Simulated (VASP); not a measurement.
Write the native input for VASP 6.6.1 that does the following.

```
Task                   : single point
Functional             : PBEsol
Potentials or basis    : VASP PAW PBE potentials, release 64 (C, Mo_sv)
Cutoff                 : 520 eV
k mesh                 : 20 × 20 × 20
Occupations            : gaussian, width 0.1 eV
Spin                   : no spin polarisation
Dipole correction      : no
Further INCAR settings : ALGO = Fast; EDIFF = 1e-07; NBANDS = 18
```

The structure of MoC2 lies in POSCAR:

```
MoC2
1.0
   -1.4843954894      1.4843954894      3.6988821161
    1.4843954894     -1.4843954894      3.6988821161
    1.4843954894      1.4843954894     -3.6988821161
C Mo
2 1
Direct
    0.3719500341      0.3719500341      0.0000000000
    0.6280499659      0.6280499659      0.0000000000
    0.0000000000      0.0000000000      0.0000000000
```

The cell isn't the ideal one: Si replaced by C, lengths x 0.888, strained and moved within the space group.

One way to write it, as run:

INCAR

```
PREC     = Accurate       # precision mode
ENCUT    = 520            # plane-wave cutoff, eV
EDIFF    = 1E-7           # SCF threshold, eV
ISMEAR   = 0              # smearing method
SIGMA    = 0.1            # smearing width, eV
LREAL    = F              # projectors in reciprocal space
LASPH    = T              # aspherical terms in the spheres
NELM     = 100            # most SCF steps
ALGO     = Fast           # electronic algorithm
ISIF     = 2              # what is computed and relaxed
LWAVE    = F              # write WAVECAR
LCHARG   = T              # write CHGCAR
GGA      = PS             # functional
LELF     = T              # ELF
LVHAR    = T            
NBANDS   = 18             # bands
```

KPOINTS

```
regular mesh
0
Gamma
  20 20 20
```

Potentials or basis: VASP PAW PBE potentials, release 64 (C, Mo_sv).

Command:

```bash
$ cat potpaw_PBE.64/C/POTCAR potpaw_PBE.64/Mo_sv/POTCAR > POTCAR
$ mpirun -np 1 vasp_std > vasp.out
```

It gave:

```
Pressure               : -35.7 GPa
Largest force          : 1.241 eV/Å
Band gap on the k mesh : none (metal or under the smearing width)
```

Caveat: the cell as given lies far from equilibrium; so large a pressure means that the cell lies far from this level's equilibrium, or that cutoff or potentials fall short; the potentials were made for another functional, which shifts forces and pressure.

Wall time 2.8 min on 1 thread of Intel(R) Xeon(R) 6975P-C (Granite Rapids), on a shared host, peak memory 0.47 GiB.
